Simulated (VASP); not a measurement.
A run of VASP 6.6.1:

The input INCAR:

```
PREC = Accurate
ENCUT = 520
EDIFF = 1E-7
ISMEAR = -5
SIGMA = 0.1
LREAL = False
LASPH = True
NELM = 80
ALGO = Fast
ISIF = 2
LWAVE = False
LCHARG = True
GGA = PE
LELF = True
LVHAR = True
NBANDS = 24
```

KPOINTS

```
Automatic mesh
0
Gamma
  6 6 6
```

File POSCAR:

```
NbAu2
1.0
    4.6300010308      0.0000000000      0.0000000000
   -2.3150005154      4.0096985122      0.0000000000
    0.0000000000      0.0000000000      2.7300000000
Nb Au
1 2
Direct
    0.0000000000      0.0000000000      0.0000000000
    0.3333333333      0.6666666667      0.5000000000
    0.6666666667      0.3333333333      0.5000000000
```

Potentials or basis: VASP PAW PBE potentials, release 64 (Nb_sv, Au).

Run with:

```console
$ cat potpaw_PBE.64/Nb_sv/POTCAR potpaw_PBE.64/Au/POTCAR > POTCAR
$ mpirun -np 1 vasp_std > vasp.out
```

Hardware: 1 thread of Intel(R) Xeon(R) Platinum 8559C (Emerald Rapids), on a shared host.

Q: Estimate the wall time of this run.

A: It took 35 s on 1 thread of Intel(R) Xeon(R) Platinum 8559C (Emerald Rapids) (shared host), peak memory 0.18 GiB. Counts: scf iterations 29, k points 28.
